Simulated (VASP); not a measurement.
# BW2 (I4/mcm) in VASP: single point with PBEsol

Aim: the single point of BW2 with PBEsol.

Everything below comes from runs of VASP 6.6.1. Logs are shortened: lines on timing, memory, paths and dates and some standing lists are left out, and cuts for length are marked.

## 1. The cell of the first run

The structure is tetragonal, space group I4/mcm (No. 140). Conventional cell: a = 5.536 Å, b = 5.536 Å, c = 4.751 Å, α = 90.00°, β = 90.00°, γ = 90.00°. Within 3.1 Å of B (site symmetry 422) lie 8 W at 2.37 Å and 2 B at 2.38 Å. Within 3.1 Å of W (site symmetry m2m) lie 4 B at 2.37 Å and 11 W at 2.66 to 3.03 Å.

## 2. Single point, PBEsol

File POSCAR:

```
BW2
1.0
   -2.7681225242      2.7681225242      2.3753482223
    2.7681225242     -2.7681225242      2.3753482223
    2.7681225242      2.7681225242     -2.3753482223
B W
2 4
Direct
    0.2500000000      0.2500000000      0.0000000000
    0.7500000000      0.7500000000      0.0000000000
    0.6699262551      0.1699262551      0.8398525102
    0.1699262551      0.3300737449      0.5000000000
    0.3300737449      0.8300737449      0.1601474898
    0.8300737449      0.6699262551      0.5000000000
```

File INCAR.step1:

```
PREC     = Accurate       # precision mode
ENCUT    = 520            # plane-wave cutoff, eV
EDIFF    = 1E-6           # SCF threshold, eV
ISMEAR   = 0              # smearing method
SIGMA    = 0.1            # smearing width, eV
LREAL    = False          # projectors in reciprocal space
LASPH    = True           # aspherical terms in the spheres
NELM     = 80             # most SCF steps
ALGO     = Fast           # electronic algorithm
ISIF     = 2              # what is computed and relaxed
LWAVE    = False          # write WAVECAR
LCHARG   = True           # write CHGCAR
LMAXMIX  = 4              # l up to which the mixer works
GGA      = PS             # functional
NBANDS   = 40             # bands
```

File KPOINTS.step1:

```
regular mesh
0
Gamma
  10 10 10
```

File INCAR.step2:

```
PREC     = Accurate       # precision mode
ENCUT    = 520            # plane-wave cutoff, eV
EDIFF    = 1E-6           # SCF threshold, eV
ISMEAR   = -5             # smearing method
SIGMA    = 0.1            # smearing width, eV
LREAL    = False          # projectors in reciprocal space
LASPH    = True           # aspherical terms in the spheres
NELM     = 80             # most SCF steps
ALGO     = Fast           # electronic algorithm
ISIF     = 2              # what is computed and relaxed
LWAVE    = False          # write WAVECAR
LCHARG   = False          # write CHGCAR
LMAXMIX  = 4              # l up to which the mixer works
GGA      = PS             # functional
LORBIT   = 11             # projections on sites
NBANDS   = 40             # bands
NEDOS    = 2001           # points of the DOS
ICHARG   = 11             # starting density
```

File KPOINTS.step2:

```
regular mesh
0
Gamma
  15 15 15
```

Potentials or basis: VASP PAW PBE potentials, release 64 (B, W_sv).

Started as:

```
$ cat potpaw_PBE.64/B/POTCAR potpaw_PBE.64/W_sv/POTCAR > POTCAR
$ cp INCAR.step1 INCAR
$ cp KPOINTS.step1 KPOINTS
$ mpirun -np 1 vasp_std > vasp.out
$ cp INCAR.step2 INCAR
$ cp KPOINTS.step2 KPOINTS
$ mpirun -np 1 vasp_std > vasp.out
```

OUTCAR:

```text
PREC = Accurate
   ENCUT = 520
   EDIFF = 1E-6
   ISMEAR = -5
   LREAL = False
   LASPH = True
   NELM = 80
   ISIF = 2
   GGA = PS
   LORBIT = 11
   ICHARG = 11

 ion  position               nearest neighbor table
   1  0.250  0.250  0.000-   5 2.37   3 2.37   4 2.37   4 2.37   6 2.37   6 2.37   5 2.37   3 2.37

   2  0.750  0.750  0.000-   5 2.37   3 2.37   6 2.37   6 2.37   4 2.37   4 2.37   3 2.37   5 2.37

   3  0.670  0.170  0.840-   1 2.37   2 2.37   1 2.37   2 2.37   5 2.66   5 2.69   5 2.69   6 2.91
                             4 2.91   4 2.91   6 2.91   6 3.03   4 3.03   4 3.03   6 3.03
   4  0.170  0.330  0.500-   2 2.37   1 2.37   1 2.37   2 2.37   6 2.66   6 2.69   6 2.69   3 2.91
                             5 2.91   5 2.91   3 2.91   3 3.03   5 3.03   3 3.03   5 3.03
   5  0.330  0.830  0.160-   1 2.37   2 2.37   1 2.37   2 2.37   3 2.66   3 2.69   3 2.69   6 2.91
                             4 2.91   6 2.91   4 2.91   4 3.03   6 3.03   6 3.03   4 3.03
   6  0.830  0.670  0.500-   1 2.37   2 2.37   2 2.37   1 2.37   4 2.66   4 2.69   4 2.69   5 2.91
                             3 2.91   3 2.91   5 2.91   5 3.03   3 3.03   3 3.03   5 3.03

  LATTYP: Found a body centered tetragonal cell.
 ALAT       =     5.5362450484
 C/A-ratio  =     0.8581080503

  Lattice vectors:

 A1 = (  -2.7681225242,   2.7681225242,   2.3753482223)
 A2 = (   2.7681225242,  -2.7681225242,   2.3753482223)
 A3 = (   2.7681225242,   2.7681225242,  -2.3753482223)

Analysis of symmetry for initial positions (statically):
=====================================================================
 Subroutine PRICEL returns:
 Original cell was already a primitive cell.

 Routine SETGRP: Setting up the symmetry group for a
 body centered tetragonal supercell.

 Subroutine GETGRP returns: Found 16 space group operations
 (whereof  8 operations were pure point group operations)
 out of a pool of 16 trial point group operations.

The static configuration has the point symmetry C_4h.
 The point group associated with its full space group is D_4h.

Analysis of symmetry for dynamics (positions and initial velocities):
=====================================================================
 Subroutine PRICEL returns:
 Original cell was already a primitive cell.

 Routine SETGRP: Setting up the symmetry group for a
 body centered tetragonal supercell.

 Subroutine GETGRP returns: Found 16 space group operations
 (whereof  8 operations were pure point group operations)
 out of a pool of 16 trial point group operations.

The dynamic configuration has the point symmetry C_4h.
 The point group associated with its full space group is D_4h.

 Subroutine INISYM returns: Found 16 space group operations
 (whereof  8 operations are pure point group operations),
 and found     1 'primitive' translations

----------------------------------------------------------------------------------------

                                     Primitive cell

  volume of cell :      72.8044

  direct lattice vectors                    reciprocal lattice vectors
    -2.768122524  2.768122524  2.375348222     0.000000000  0.180627843  0.210495453
     2.768122524 -2.768122524  2.375348222     0.180627843  0.000000000  0.210495453
     2.768122524  2.768122524 -2.375348222     0.180627843  0.180627843  0.000000000

  length of vectors
     4.579004673  4.579004673  4.579004673     0.277371147  0.277371147  0.255446345

  position of ions in fractional coordinates (direct lattice)
     0.250000000  0.250000000  0.000000000
     0.750000000  0.750000000  0.000000000
     0.669926255  0.169926255  0.839852510
     0.169926255  0.330073745  0.500000000
     0.330073745  0.830073745  0.160147490
     0.830073745  0.669926255  0.500000000

  ion indices of the primitive-cell ions
   primitive index   ion index
                 1           1
                 2           2
                 3           3
                 4           4
                 5           5
                 6           6

----------------------------------------------------------------------------------------

 KPOINTS: regular mesh

Automatic generation of k-mesh.
 Grid dimensions read from file:
 generate k-points for:   15   15   15

 Generating k-lattice:

  Cartesian coordinates                     Fractional coordinates (reciprocal lattice)
     0.000000000  0.012041856  0.014033030     0.066666667  0.000000000  0.000000000
     0.012041856  0.000000000  0.014033030     0.000000000  0.066666667  0.000000000
     0.012041856  0.012041856  0.000000000     0.000000000  0.000000000  0.066666667

  Length of vectors
     0.018491410  0.018491410  0.017029756

  Shift w.r.t. Gamma in fractional coordinates (k-lattice)
     0.000000000  0.000000000  0.000000000

 TETIRR: Found   8139 inequivalent tetrahedra from    20250

 Subroutine IBZKPT returns following result:
 ===========================================

 Found    288 irreducible k-points:

 Following reciprocal coordinates:
            Coordinates               Weight
  0.000000  0.000000  0.000000      1.000000
  0.066667  0.000000  0.000000      8.000000
  0.133333  0.000000  0.000000      8.000000
  0.200000  0.000000 -0.000000      8.000000
  0.266667  0.000000  0.000000      8.000000
  0.333333  0.000000  0.000000      8.000000
[... 16 lines left out ...]
  0.133333  0.133333  0.000000      8.000000
  0.200000  0.133333 -0.000000     16.000000
 [... further k-points ...]
   k-points           NKPTS =    288   k-points in BZ     NKDIM =    288   number of bands    NBANDS=     40
   number of dos      NEDOS =   2001   number of ions     NIONS =      6
   total plane-waves  NPLWV =  46656
   dimension x,y,z NGX =    36 NGY =   36 NGZ =   36
   dimension x,y,z NGXF=    72 NGYF=   72 NGZF=   72
   ions per type =               2   4
   NGX,Y,Z   is equivalent  to a cutoff of  13.07, 13.07, 13.07 a.u.
   NGXF,Y,Z  is equivalent  to a cutoff of  26.14, 26.14, 26.14 a.u.
 SYSTEM =  unknown system
   PREC   = accura    normal or accurate (medium, high low for compatibility)
   ISTART =      0    job   : 0-new  1-cont  2-samecut
   ICHARG =     11    charge: 1-file 2-atom 10-const
   ISPIN  =      1    spin polarized calculation?
   LNONCOLLINEAR =      F non collinear calculations
   LSORBIT =      F    spin-orbit coupling
   LASPH  =      T    aspherical Exc in radial PAW
   ENCUT  =  520.0 eV  38.22 Ry    6.18 a.u.   8.51  8.51  8.51*2*pi/ulx,y,z
   NELM   =     80;   NELMIN=  2; NELMDL=  0     # of ELM steps
   EDIFF  = 0.1E-05   stopping-criterion for ELM
   LREAL  =      F    real-space projection
   EDIFFG = 0.1E-04   stopping-criterion for IOM
   NSW    =      0    number of steps for IOM
   IBRION =     -1    ionic relax: 0-MD 1-quasi-New 2-CG
   NFREE  =      0    steps in history (QN), initial steepest desc. (CG)
   ISIF   =      2    stress and relaxation
   ISYM   =      2    0-nonsym 1-usesym 2-fastsym
   POTIM  = 0.5000    time-step for ionic-motion
   TEBEG  =    0.0;   TEEND  =   0.0 temperature during run
   PSTRESS=    0.0 pullay stress
   NELECT =      62.0000    total number of electrons
   NUPDOWN=      -1.0000    fix difference up-down
   EMIN   =  10.00;   EMAX   =-10.00  energy-range for DOS
   EFERMI =   0.00;   METHOD = LEGACY
   ISMEAR =    -5;   SIGMA  =   0.10  broadening in eV -4-tet -1-fermi 0-gaus
   EFERMI_NEDOS =   21; number of points for ismear=-14 and -15
   IALGO  =     68    algorithm
   IMIX   =      4    mixing-type and parameters
     AMIX     =   0.40;   BMIX     =  1.00
     AMIX_MAG =   1.60;   BMIX_MAG =  1.00
  volume/ion in A,a.u.               =      12.13        81.88
  Fermi-wavevector in a.u.,A,eV,Ry     =   1.551742  2.932367 32.761499  2.407902
  Thomas-Fermi vector in A             =   2.656217
   LORBIT       =     11    0 simple, 1 ext, 2 COOP (PROOUT), +10 PAW based schemes
   GGA     = PS    functional components
   LHFCALC =     F    Hartree Fock is set to
   AEXX    =    0.0000 exact exchange contribution
   IVDW    =     0    specifies the selected vdW correction
   LEPSILON=     F    determine dielectric tensor
   LRPA    =     F    only Hartree local field effects (RPA)
 non-spin polarized calculation
 RMM-DIIS sequential band-by-band and
 Fermi weights with tetrahedron method with Bloechl corrections
  energy-cutoff  :      520.00
  volume of cell :       72.80
 maximum number of plane-waves:      1984
 NGX is ok and might be reduce to    36

 number of electron      62.0000001 magnetization

 Free energy of the ion-electron system (eV)
  ---------------------------------------------------
  ext. energy  EPLUGINS =         0.00000000
  ---------------------------------------------------
  free energy    TOTEN  =       -71.08228499 eV

  energy without entropy =      -71.08228499  energy(sigma->0) =      -71.08228499

 E-fermi :  11.4890     XC(G=0): -13.8284

 val. band max:       11.5340975295   @ k =  -0.2000  -0.4667   0.1333
 cond. band min:      11.3761575978   @ k =  -0.2667  -0.4000   0.2667
 fundamental gap:     -0.1579399316
 Fermi energy:        11.4889720472

 k-point     1 :       0.0000    0.0000    0.0000
  band No.  band energies     occupation
      1     -62.6318      2.00000
      2     -62.5419      2.00000
      3     -62.4680      2.00000
      4     -62.4680      2.00000
      5     -27.2250      2.00000
      6     -27.1873      2.00000
[... 32 lines left out ...]
     39      17.1982      0.00000
     40      17.3438      0.00000

 k-point     2 :       0.0667    0.0000    0.0000
  band No.  band energies     occupation
      1     -62.6299      2.00000
      2     -62.5415      2.00000
      3     -62.4694      2.00000
      4     -62.4690      2.00000
      5     -27.2361      2.00000
      6     -27.2014      2.00000
[... 939 lines left out ...]
  band No.  band energies     occupation
      1     -62.5969      2.00000
      2     -62.5335      2.00000
      3     -62.4926      2.00000
      4     -62.4874      2.00000
      5     -27.3552      2.00000
      6     -27.2553      2.00000
[... 32 lines left out ...]
     39      15.9271      0.00000
     40      16.7337      0.00000

 [... further k-points ...]

------------------------ aborting loop because EDIFF is reached ----------------------------------------

  FORCE on cell =-STRESS in cart. coord.  units (eV):
  Direction    XX          YY          ZZ          XY          YZ          ZX
  --------------------------------------------------------------------------------------
  -------------------------------------------------------------------------------------
  Total        0.2757028      0.2757028      0.4120997      0.0000000      0.0000000      0.0000000
  in kB        6.0672768      6.0672768      9.0689071      0.0000000      0.0000000      0.0000000
  external PRESSURE =       7.0678202 kB  Pullay stress =       0.0000000 kB

 VOLUME and BASIS-vectors are now :
 -----------------------------------------------------------------------------
  energy-cutoff  :      520.00
  volume of cell :       72.80
      direct lattice vectors                 reciprocal lattice vectors
    -2.768122524  2.768122524  2.375348222     0.000000000  0.180627843  0.210495453
     2.768122524 -2.768122524  2.375348222     0.180627843  0.000000000  0.210495453
     2.768122524  2.768122524 -2.375348222     0.180627843  0.180627843  0.000000000

 POSITION                                       TOTAL-FORCE (eV/Angst)
 -----------------------------------------------------------------------------------
      0.00000      0.00000      1.18767         0.000000      0.000000     -0.000000
      0.00000      0.00000      3.56302         0.000000      0.000000     -0.000000
      0.94075      3.70888      0.00000        -0.004051     -0.004051      0.000000
      1.82737      0.94075      0.00000         0.004051     -0.004051      0.000000
      1.82737     -0.94075      2.37535         0.004051      0.004051     -0.000000
      0.94075      1.82737      2.37535        -0.004051      0.004051     -0.000000
 -----------------------------------------------------------------------------------
    total drift:                               -0.000000     -0.000000      0.000000

  FREE ENERGIE OF THE ION-ELECTRON SYSTEM (eV)
  ---------------------------------------------------
  free  energy   TOTEN  =       -71.0822849898 eV

  energy  without entropy=      -71.0822849898  energy(sigma->0) =      -71.08228499

 total charge

# of ion       s       p       d       tot
------------------------------------------
    1        0.672   1.151   0.000   1.823
    2        0.672   1.151   0.000   1.823
    3        2.372   6.375   3.437  12.184
    4        2.372   6.375   3.437  12.184
    5        2.372   6.375   3.437  12.184
    6        2.372   6.375   3.437  12.184
--------------------------------------------------
tot         10.833  27.804  13.746  52.383
```

Wall time 6.5 min (1 thread of Intel Xeon 6975P-C (Granite Rapids), shared host); peak memory 0.69 GiB.

What came out:

```
Valence electrons inside the program's atomic spheres : B 1.82; W 12.18
```

Levels at points of the mesh, in eV from the Fermi level:
```
           k point  band 28  band 29  band 30  band 31  band 32  band 33  band 34  band 35
(0.00, 0.00, 0.00)    -2.75    -1.59    -1.17     0.02     0.82     0.82     1.42     2.45
```

Caveat: the PAW data sets were made with another functional, which shifts forces and pressure a little; spin-orbit coupling is left out, which moves the levels of the heavy elements.
